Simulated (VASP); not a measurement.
# TaRu (Pm) in VASP: further runs

TaRu is run at these levels: PBEsol; tasks: single point.

Program: VASP 6.6.1. These are calculated values, not measurements. Logs are shortened: lines on timing, memory, paths and dates and some standing lists are left out, and cuts for length are marked.

## (1) The cell of the first run

The structure is monoclinic, space group Pm (No. 6). The conventional cell has a = 2.867 Å, b = 4.162 Å, c = 2.867 Å, α = 90.00°, β = 109.53°, γ = 90.00°. Ta (site symmetry m) has 8 Ru at 2.54 to 3.30 Å and 6 Ta at 2.87 to 3.31 Å within 3.4 Å. Within 3.4 Å of Ru (site symmetry m) lie 8 Ta at 2.54 to 3.30 Å and 6 Ru at 2.87 to 3.31 Å.

## (2) Single point, PBEsol (all Ta atoms moved -0.300 Å, as atom 1 along Cartesian [1 1 0])

The input, INCAR:

```
SYSTEM = TaRu
ALGO = Normal
EDIFF = 1E-6
ENCUT = 520
GGA = PS
ISIF = 2
ISMEAR = 0
LASPH = .True.
LCHARG = .False.
LREAL = .False.
LWAVE = .False.
NBANDS = 20
NELM = 100
PREC = Accurate
SIGMA = 0.15
```

The input, KPOINTS:

```
k-points
0
Gamma
  18 18 12
  0 0 0
```

The input, POSCAR:

```
TaRu
1.0
    1.6541220000     -2.3416130000      0.0000000000
    1.6541220000      2.3416130000      0.0000000000
    0.0000000000      0.0000000000      4.1624230000
Ta Ru
1 1
Direct
    0.4811738888      0.3905816200      0.5000000000
    0.0000000000      0.0000000000      0.0000000000
```

Potentials or basis: VASP PAW PBE potentials, release 64 (Ta_pv, Ru_pv).

Started as:

```bash
$ cat potpaw_PBE.64/Ta_pv/POTCAR potpaw_PBE.64/Ru_pv/POTCAR > POTCAR
$ mpirun -np 1 vasp_std > vasp.out
```

OUTCAR:

```text
SYSTEM = TaRu
   EDIFF = 1E-6
   ENCUT = 520
   GGA = PS
   ISIF = 2
   ISMEAR = 0
   LASPH = .True.
   LREAL = .False.
   NELM = 100
   PREC = Accurate

 ion  position               nearest neighbor table
   1  0.481  0.391  0.500-   2 2.54   2 2.54   2 2.80   2 2.80   2 2.99   2 2.99   2 3.30   2 3.30

   2  0.000  0.000  0.000-   1 2.54   1 2.54   1 2.80   1 2.80   1 2.99   1 2.99   1 3.30   1 3.30

  LATTYP: Found a base centered orthorhombic cell.
 ALAT       =     3.3082440000
 B/A-ratio  =     1.4156229105
 C/A-ratio  =     1.2581970979

  Lattice vectors:

 A1 = (   1.6541220000,  -2.3416130000,   0.0000000000)
 A2 = (   1.6541220000,   2.3416130000,   0.0000000000)
 A3 = (   0.0000000000,   0.0000000000,   4.1624230000)

Analysis of symmetry for initial positions (statically):
=====================================================================
 Subroutine PRICEL returns:
 Original cell was already a primitive cell.

 Routine SETGRP: Setting up the symmetry group for a
 base centered orthorhombic supercell.

 Subroutine GETGRP returns: Found  2 space group operations
 (whereof  2 operations were pure point group operations)
 out of a pool of  8 trial point group operations.

The static configuration has the point symmetry C_1h.

Analysis of symmetry for dynamics (positions and initial velocities):
=====================================================================
 Subroutine PRICEL returns:
 Original cell was already a primitive cell.

 Routine SETGRP: Setting up the symmetry group for a
 base centered orthorhombic supercell.

 Subroutine GETGRP returns: Found  2 space group operations
 (whereof  2 operations were pure point group operations)
 out of a pool of  8 trial point group operations.

The dynamic configuration has the point symmetry C_1h.

 Subroutine INISYM returns: Found  2 space group operations
 (whereof  2 operations are pure point group operations),
 and found     1 'primitive' translations

----------------------------------------------------------------------------------------

                                     Primitive cell

  volume of cell :      32.2447

  direct lattice vectors                    reciprocal lattice vectors
     1.654122000 -2.341613000  0.000000000     0.302275165 -0.213528025  0.000000000
     1.654122000  2.341613000  0.000000000     0.302275165  0.213528025  0.000000000
     0.000000000  0.000000000  4.162423000     0.000000000  0.000000000  0.240244684

  length of vectors
     2.866927106  2.866927106  4.162423000     0.370087142  0.370087142  0.240244684

  position of ions in fractional coordinates (direct lattice)
     0.481173889  0.390581620  0.500000000
     0.000000000  0.000000000  0.000000000

  ion indices of the primitive-cell ions
   primitive index   ion index
                 1           1
                 2           2

----------------------------------------------------------------------------------------

 KPOINTS: k-points

Automatic generation of k-mesh.
 Grid dimensions read from file:
 generate k-points for:   18   18   12

 Generating k-lattice:

  Cartesian coordinates                     Fractional coordinates (reciprocal lattice)
     0.016793065 -0.011862668  0.000000000     0.055555556  0.000000000  0.000000000
     0.016793065  0.011862668  0.000000000     0.000000000  0.055555556  0.000000000
     0.000000000  0.000000000  0.020020390     0.000000000  0.000000000  0.083333333

  Length of vectors
     0.020560397  0.020560397  0.020020390

  Shift w.r.t. Gamma in fractional coordinates (k-lattice)
     0.000000000  0.000000000  0.000000000

 Subroutine IBZKPT returns following result:
 ===========================================

 Found   1148 irreducible k-points:

 Following reciprocal coordinates:
            Coordinates               Weight
  0.000000  0.000000  0.000000      1.000000
  0.055556 -0.000000  0.000000      2.000000
 -0.000000  0.055556  0.000000      2.000000
  0.111111 -0.000000  0.000000      2.000000
 -0.000000  0.111111  0.000000      2.000000
  0.166667 -0.000000  0.000000      2.000000
[... 16 lines left out ...]
  0.166667  0.055556  0.000000      2.000000
  0.055556  0.166667  0.000000      2.000000
 [... further k-points ...]
   k-points           NKPTS =   1148   k-points in BZ     NKDIM =   1148   number of bands    NBANDS=     20
   number of dos      NEDOS =    301   number of ions     NIONS =      2
   total plane-waves  NPLWV =  18432
   dimension x,y,z NGX =    24 NGY =   24 NGZ =   32
   dimension x,y,z NGXF=    48 NGYF=   48 NGZF=   64
   ions per type =               1   1
   NGX,Y,Z   is equivalent  to a cutoff of  13.92, 13.92, 12.78 a.u.
   NGXF,Y,Z  is equivalent  to a cutoff of  27.83, 27.83, 25.56 a.u.
 SYSTEM =  TaRu
   PREC   = accura    normal or accurate (medium, high low for compatibility)
   ISTART =      0    job   : 0-new  1-cont  2-samecut
   ICHARG =      2    charge: 1-file 2-atom 10-const
[... 40 lines left out ...]
  volume of cell :       32.24
 maximum number of plane-waves:       887
 NGX is ok and might be reduce to    24
   NGX = 11   NGY = 11   NGZ = 15

 number of electron      24.9999998 magnetization

 Free energy of the ion-electron system (eV)
  ---------------------------------------------------
  ext. energy  EPLUGINS =         0.00000000
  ---------------------------------------------------
  free energy    TOTEN  =       -22.74772816 eV

  energy without entropy =      -22.72027491  energy(sigma->0) =      -22.73400153

 E-fermi :   8.5257     XC(G=0): -13.2608

 val. band max:        8.5252493567   @ k =  -0.0000   0.2778   0.0000
 cond. band min:       8.5258439986   @ k =  -0.3889   0.3333   0.0833
 fundamental gap:      0.0005946418
 Fermi energy:         8.5257316894

 k-point     1 :       0.0000    0.0000    0.0000
  band No.  band energies     occupation
      1     -34.1901      2.00000
      2     -33.9505      2.00000
      3     -33.7933      2.00000
      4     -25.8411      2.00000
      5     -25.4520      2.00000
      6     -25.3059      2.00000
[... 12 lines left out ...]
     19      19.4056      0.00000
     20      20.2127      0.00000

 k-point     2 :       0.0556   -0.0000    0.0000
  band No.  band energies     occupation
      1     -34.1882      2.00000
      2     -33.9554      2.00000
      3     -33.7982      2.00000
      4     -25.8402      2.00000
      5     -25.4674      2.00000
      6     -25.3191      2.00000
[... 12 lines left out ...]
     19      19.4049      0.00000
     20      20.2712      0.00000

 k-point     3 :      -0.0000    0.0556    0.0000
  band No.  band energies     occupation
      1     -34.1883      2.00000
      2     -33.9543      2.00000
      3     -33.7992      2.00000
      4     -25.8399      2.00000
      5     -25.4657      2.00000
      6     -25.3208      2.00000
[... 12 lines left out ...]
     19      19.4051      0.00000
     20      20.3845      0.00000

 k-point     4 :       0.1111   -0.0000    0.0000
  band No.  band energies     occupation
      1     -34.1826      2.00000
      2     -33.9710      2.00000
      3     -33.8106      2.00000
      4     -25.8379      2.00000
      5     -25.5231      2.00000
      6     -25.3452      2.00000
[... 12 lines left out ...]
     19      19.4023      0.00000
     20      20.1344      0.00000

 k-point     5 :      -0.0000    0.1111    0.0000
  band No.  band energies     occupation
      1     -34.1831      2.00000
      2     -33.9667      2.00000
      3     -33.8146      2.00000
      4     -25.8366      2.00000
      5     -25.5171      2.00000
      6     -25.3508      2.00000
[... 12 lines left out ...]
     19      19.4032      0.00000
     20      20.3404      0.00000
[... 353 lines left out ...]
      6     -25.3670      2.00000
[... 12 lines left out ...]
     19      19.3959      0.00000
     20      19.8558      0.00000

 k-point    22 :       0.0556    0.1111    0.0000
  band No.  band energies     occupation
      1     -34.1788      2.00000
      2     -33.9768      2.00000
      3     -33.8200      2.00000
      4     -25.8393      2.00000
      5     -25.5469      2.00000
      6     -25.3711      2.00000
[... 12 lines left out ...]
     19      19.3980      0.00000
     20      19.9796      0.00000

 k-point    23 :       0.1667    0.0556    0.0000
  band No.  band energies     occupation
      1     -34.1691      2.00000
      2     -34.0082      2.00000
      3     -33.8332      2.00000
      4     -25.8376      2.00000
      5     -25.6524      2.00000
      6     -25.3952      2.00000
[... 12 lines left out ...]
     19      19.0630      0.00000
     20      19.4277      0.00000

 k-point    24 :       0.0556    0.1667    0.0000
  band No.  band energies     occupation
      1     -34.1702      2.00000
      2     -34.0007      2.00000
      3     -33.8402      2.00000
      4     -25.8352      2.00000
      5     -25.6440      2.00000
      6     -25.4030      2.00000
[... 12 lines left out ...]
     19      19.1870      0.00000
     20      19.4390      0.00000

 [... further k-points ...]

------------------------ aborting loop because EDIFF is reached ----------------------------------------

  FORCE on cell =-STRESS in cart. coord.  units (eV):
  Direction    XX          YY          ZZ          XY          YZ          ZX
  --------------------------------------------------------------------------------------
  -------------------------------------------------------------------------------------
  Total       -1.1012732     -1.5151347     -0.6002662     -0.1181905      0.0000000      0.0000000
  in kB      -54.7200879    -75.2840470    -29.8260392     -5.8726517      0.0000000      0.0000000
  external PRESSURE =     -53.2767247 kB  Pullay stress =       0.0000000 kB

 VOLUME and BASIS-vectors are now :
 -----------------------------------------------------------------------------
  energy-cutoff  :      520.00
  volume of cell :       32.24
      direct lattice vectors                 reciprocal lattice vectors
     1.654122000 -2.341613000  0.000000000     0.302275165 -0.213528025  0.000000000
     1.654122000  2.341613000  0.000000000     0.302275165  0.213528025  0.000000000
     0.000000000  0.000000000  4.162423000     0.000000000  0.000000000  0.240244684

 POSITION                                       TOTAL-FORCE (eV/Angst)
 -----------------------------------------------------------------------------------
      1.44199     -0.21213      2.08121         0.915204      0.619452      0.000000
      0.00000      0.00000      0.00000        -0.915204     -0.619452      0.000000
 -----------------------------------------------------------------------------------
    total drift:                               -0.000319     -0.000126      0.000000

  FREE ENERGIE OF THE ION-ELECTRON SYSTEM (eV)
  ---------------------------------------------------
  free  energy   TOTEN  =       -22.7477281573 eV

  energy  without entropy=      -22.7202749091  energy(sigma->0) =      -22.73400153
```

It took 7.3 min on 1 thread of Intel Xeon Platinum 8488C (Sapphire Rapids), shared host; peak memory 0.77 GiB.

What came out:

* Free energy: -22.7477 eV
* Pressure: -5.3 GPa
* Largest force: 1.105 eV/Å
* Band gap on the k mesh: zero (an odd number of electrons rules out a gap without spin polarisation)

Forces in eV/Å, atoms in the order of the input:
```
Ta   0.915  0.619  0.000
Ru  -0.915 -0.619  0.000
```

Levels at points of the mesh, in eV from the Fermi level:
```tsv
k point	band 9	band 10	band 11	band 12	band 13	band 14	band 15	band 16	band 17	band 18
(0.00, 0.00, 0.00)	-3.50	-2.43	-1.48	-0.52	-0.36	0.84	2.53	3.33	3.65	5.56
(0.50, 0.00, 0.00)	-3.06	-2.68	-2.07	-1.23	-0.68	0.14	3.34	3.44	4.25	8.04
(0.00, 0.50, 0.00)	-3.48	-2.48	-1.27	-1.23	-0.91	0.06	3.14	3.18	4.27	8.01
(0.50, 0.50, 0.00)	-5.04	-3.85	0.32	1.15	1.71	2.85	4.02	4.70	6.53	8.10
(0.00, 0.00, 0.50)	-3.08	-2.01	-1.98	-1.17	-0.78	-0.21	0.76	2.79	2.89	3.67
(0.50, 0.00, 0.50)	-3.37	-2.88	-0.17	0.22	0.94	1.26	2.37	3.52	3.74	6.10
(0.00, 0.50, 0.50)	-3.43	-3.08	-0.24	0.38	0.69	1.45	2.74	3.76	4.07	6.22
(0.50, 0.50, 0.50)	-3.37	-2.99	-1.92	-1.24	0.82	1.29	2.18	6.40	6.72	6.83
```

Caveat: the cell differs from its parent crystal (all Ta atoms moved -0.300 Å, as atom 1 along Cartesian [1 1 0]); the cell stands under tension; the PAW data sets were made with another functional, which shifts forces and pressure a little; spin-orbit coupling is left out, which moves the levels of the heavy elements.

## (3) Single point, PBEsol (all Ta atoms moved -0.150 Å, as atom 1 along Cartesian [1 1 0])

The input, INCAR:

```
SYSTEM = TaRu
PREC = Accurate
ENCUT = 520
EDIFF = 1E-7
ISMEAR = 0
SIGMA = 0.15
LREAL = .False.
LASPH = .True.
NELM = 100
ALGO = Normal
ISIF = 2
LWAVE = .False.
LCHARG = .True.
GGA = PS
LELF = .True.
LVHAR = .True.
NBANDS = 20
```

The input, KPOINTS:

```
regular mesh
0
Gamma
  18 18 12
  0 0 0
```

POSCAR, as its differences from that of step 2:

```diff
@@ -8,3 +8,3 @@
 Direct
-    0.4811738888      0.3905816200      0.5000000000
+    0.4905869444      0.4452908100      0.5000000000
     0.0000000000      0.0000000000      0.0000000000
```

Potentials or basis: VASP PAW PBE potentials, release 64 (Ta_pv, Ru_pv).

Started as:

```bash
$ cat potpaw_PBE.64/Ta_pv/POTCAR potpaw_PBE.64/Ru_pv/POTCAR > POTCAR
$ mpirun -np 1 vasp_std > vasp.out
```

Wall time 7.3 min (1 thread of Intel Xeon Platinum 8488C (Sapphire Rapids), shared host); peak memory 0.77 GiB.

It converged, with:

- Free energy: -22.8765 eV
- Pressure: -7.7 GPa
- Largest force: 0.600 eV/Å
- Band gap on the k mesh: zero (an odd number of electrons rules out a gap without spin polarisation)

Forces in eV/Å, atoms in the order of the input:
```
Ta   0.466  0.378  0.000
Ru  -0.466 -0.378  0.000
```

Stress tensor (GPa, compression positive):
```
-6.82 -0.16  0.00
-0.16 -9.08  0.00
 0.00  0.00 -7.29
```

Levels at points of the mesh, in eV from the Fermi level:
```csv
k point,band 9,band 10,band 11,band 12,band 13,band 14,band 15,band 16,band 17,band 18
"(0.00, 0.00, 0.00)",-3.60,-2.60,-1.57,-0.36,-0.34,0.94,2.48,3.47,3.69,5.87
"(0.50, 0.00, 0.00)",-3.06,-2.66,-1.94,-1.43,-0.73,0.05,3.00,3.40,4.02,7.98
"(0.00, 0.50, 0.00)",-3.20,-2.61,-1.69,-1.45,-0.79,0.03,2.92,3.33,4.04,7.98
"(0.50, 0.50, 0.00)",-5.08,-4.04,0.47,1.12,1.85,3.01,4.00,5.11,6.54,7.72
"(0.00, 0.00, 0.50)",-3.03,-1.92,-1.63,-1.01,-0.73,-0.40,0.27,2.48,2.64,3.34
"(0.50, 0.00, 0.50)",-3.40,-3.01,-0.25,0.48,0.90,1.22,2.34,3.67,3.87,6.15
"(0.00, 0.50, 0.50)",-3.42,-3.07,-0.27,0.52,0.83,1.28,2.44,3.68,4.02,6.19
"(0.50, 0.50, 0.50)",-3.45,-2.94,-2.04,-1.19,0.36,1.18,1.85,6.42,6.78,7.28
```

Caveat: the cell differs from its parent crystal (all Ta atoms moved -0.150 Å, as atom 1 along Cartesian [1 1 0]); the cell stands under tension; the PAW data sets were made with another functional, which shifts forces and pressure a little; spin-orbit coupling is left out, which moves the levels of the heavy elements.

## (4) Single point, PBEsol (all Ta atoms moved +0.225 Å, as atom 1 along Cartesian [1 1 0])

The input, INCAR:

```
ALGO = Normal
EDIFF = 1E-7
ENCUT = 520
GGA = PS
ISIF = 2
ISMEAR = 0
LASPH = T
LCHARG = F
LREAL = F
LWAVE = F
NBANDS = 20
NELM = 100
PREC = Accurate
SIGMA = 0.15
```

The input, KPOINTS:

```
k-points
0
Gamma
  18 18 12
```

POSCAR, as its differences from that of step 3:

```diff
@@ -8,3 +8,3 @@
 Direct
-    0.4905869444      0.4452908100      0.5000000000
+    0.5141195834      0.5820637850      0.5000000000
     0.0000000000      0.0000000000      0.0000000000
```

Started as:

```bash
$ cat potpaw_PBE.64/Ta_pv/POTCAR potpaw_PBE.64/Ru_pv/POTCAR > POTCAR
$ mpirun -np 1 vasp_std > vasp.out
```

Run time: 7.7 min. Hardware: 1 thread of Intel Xeon Platinum 8488C (Sapphire Rapids), shared host; peak memory 0.77 GiB.

It converged, with:

* Free energy: -22.8213 eV
* Pressure: -6.7 GPa
* Largest force: 0.877 eV/Å
* Band gap on the k mesh: zero (an odd number of electrons rules out a gap without spin polarisation)

Forces on the atoms (eV/Å):
```
Ta  -0.702 -0.525  0.000
Ru   0.702  0.525  0.000
```

Stress tensor (GPa, compression positive):
```
-6.20 -0.34  0.00
-0.34 -8.44  0.00
 0.00  0.00 -5.45
```

Levels at points of the mesh, in eV from the Fermi level:
```
           k point  band 9  band 10  band 11  band 12  band 13  band 14  band 15  band 16  band 17  band 18
(0.00, 0.00, 0.00)   -3.56    -2.52    -1.53    -0.43    -0.35     0.89     2.50     3.41     3.68     5.73
(0.50, 0.00, 0.00)   -3.06    -2.67    -2.00    -1.34    -0.71     0.09     3.20     3.37     4.13     8.01
(0.00, 0.50, 0.00)   -3.33    -2.55    -1.48    -1.37    -0.85     0.05     3.01     3.25     4.16     8.00
(0.50, 0.50, 0.00)   -5.06    -3.96     0.41     1.13     1.80     2.94     4.00     4.93     6.53     7.89
(0.00, 0.00, 0.50)   -3.05    -1.94    -1.83    -1.08    -0.76    -0.30     0.50     2.63     2.75     3.48
(0.50, 0.00, 0.50)   -3.39    -2.95    -0.22     0.37     0.92     1.24     2.35     3.70     3.71     6.12
(0.00, 0.50, 0.50)   -3.42    -3.07    -0.26     0.46     0.77     1.36     2.57     3.72     4.04     6.21
(0.50, 0.50, 0.50)   -3.38    -2.95    -2.00    -1.24     0.58     1.22     2.00     6.41     6.76     7.06
```

Caveat: the cell differs from its parent crystal (all Ta atoms moved +0.225 Å, as atom 1 along Cartesian [1 1 0]); the cell stands under tension; the PAW data sets were made with another functional, which shifts forces and pressure a little; spin-orbit coupling is left out, which moves the levels of the heavy elements.

## (5) Overview

| cell | gap on the mesh (eV) | pressure (GPa) | largest force (eV/Å) |
| --- | --- | --- | --- |
| as given, atomic positions A | none | -5.3 | 1.11 |
| as given, atomic positions B | none | -7.7 | 0.60 |
| as given, atomic positions C | none | -6.7 | 0.88 |

Alike in all rows: task single point; level PBEsol; potentials or basis VASP PAW PBE potentials, release 64 (Ta_pv, Ru_pv); no spin polarisation; k mesh 18 × 18 × 12; cutoff (eV) 520; smearing gaussian 0.15 eV.

Caveats: the cell stands under tension; the PAW data sets were made with another functional, which shifts forces and pressure a little; spin-orbit coupling is left out, which moves the levels of the heavy elements.

Total energies depend on the potentials used, so only differences within one code and one set of settings carry meaning.
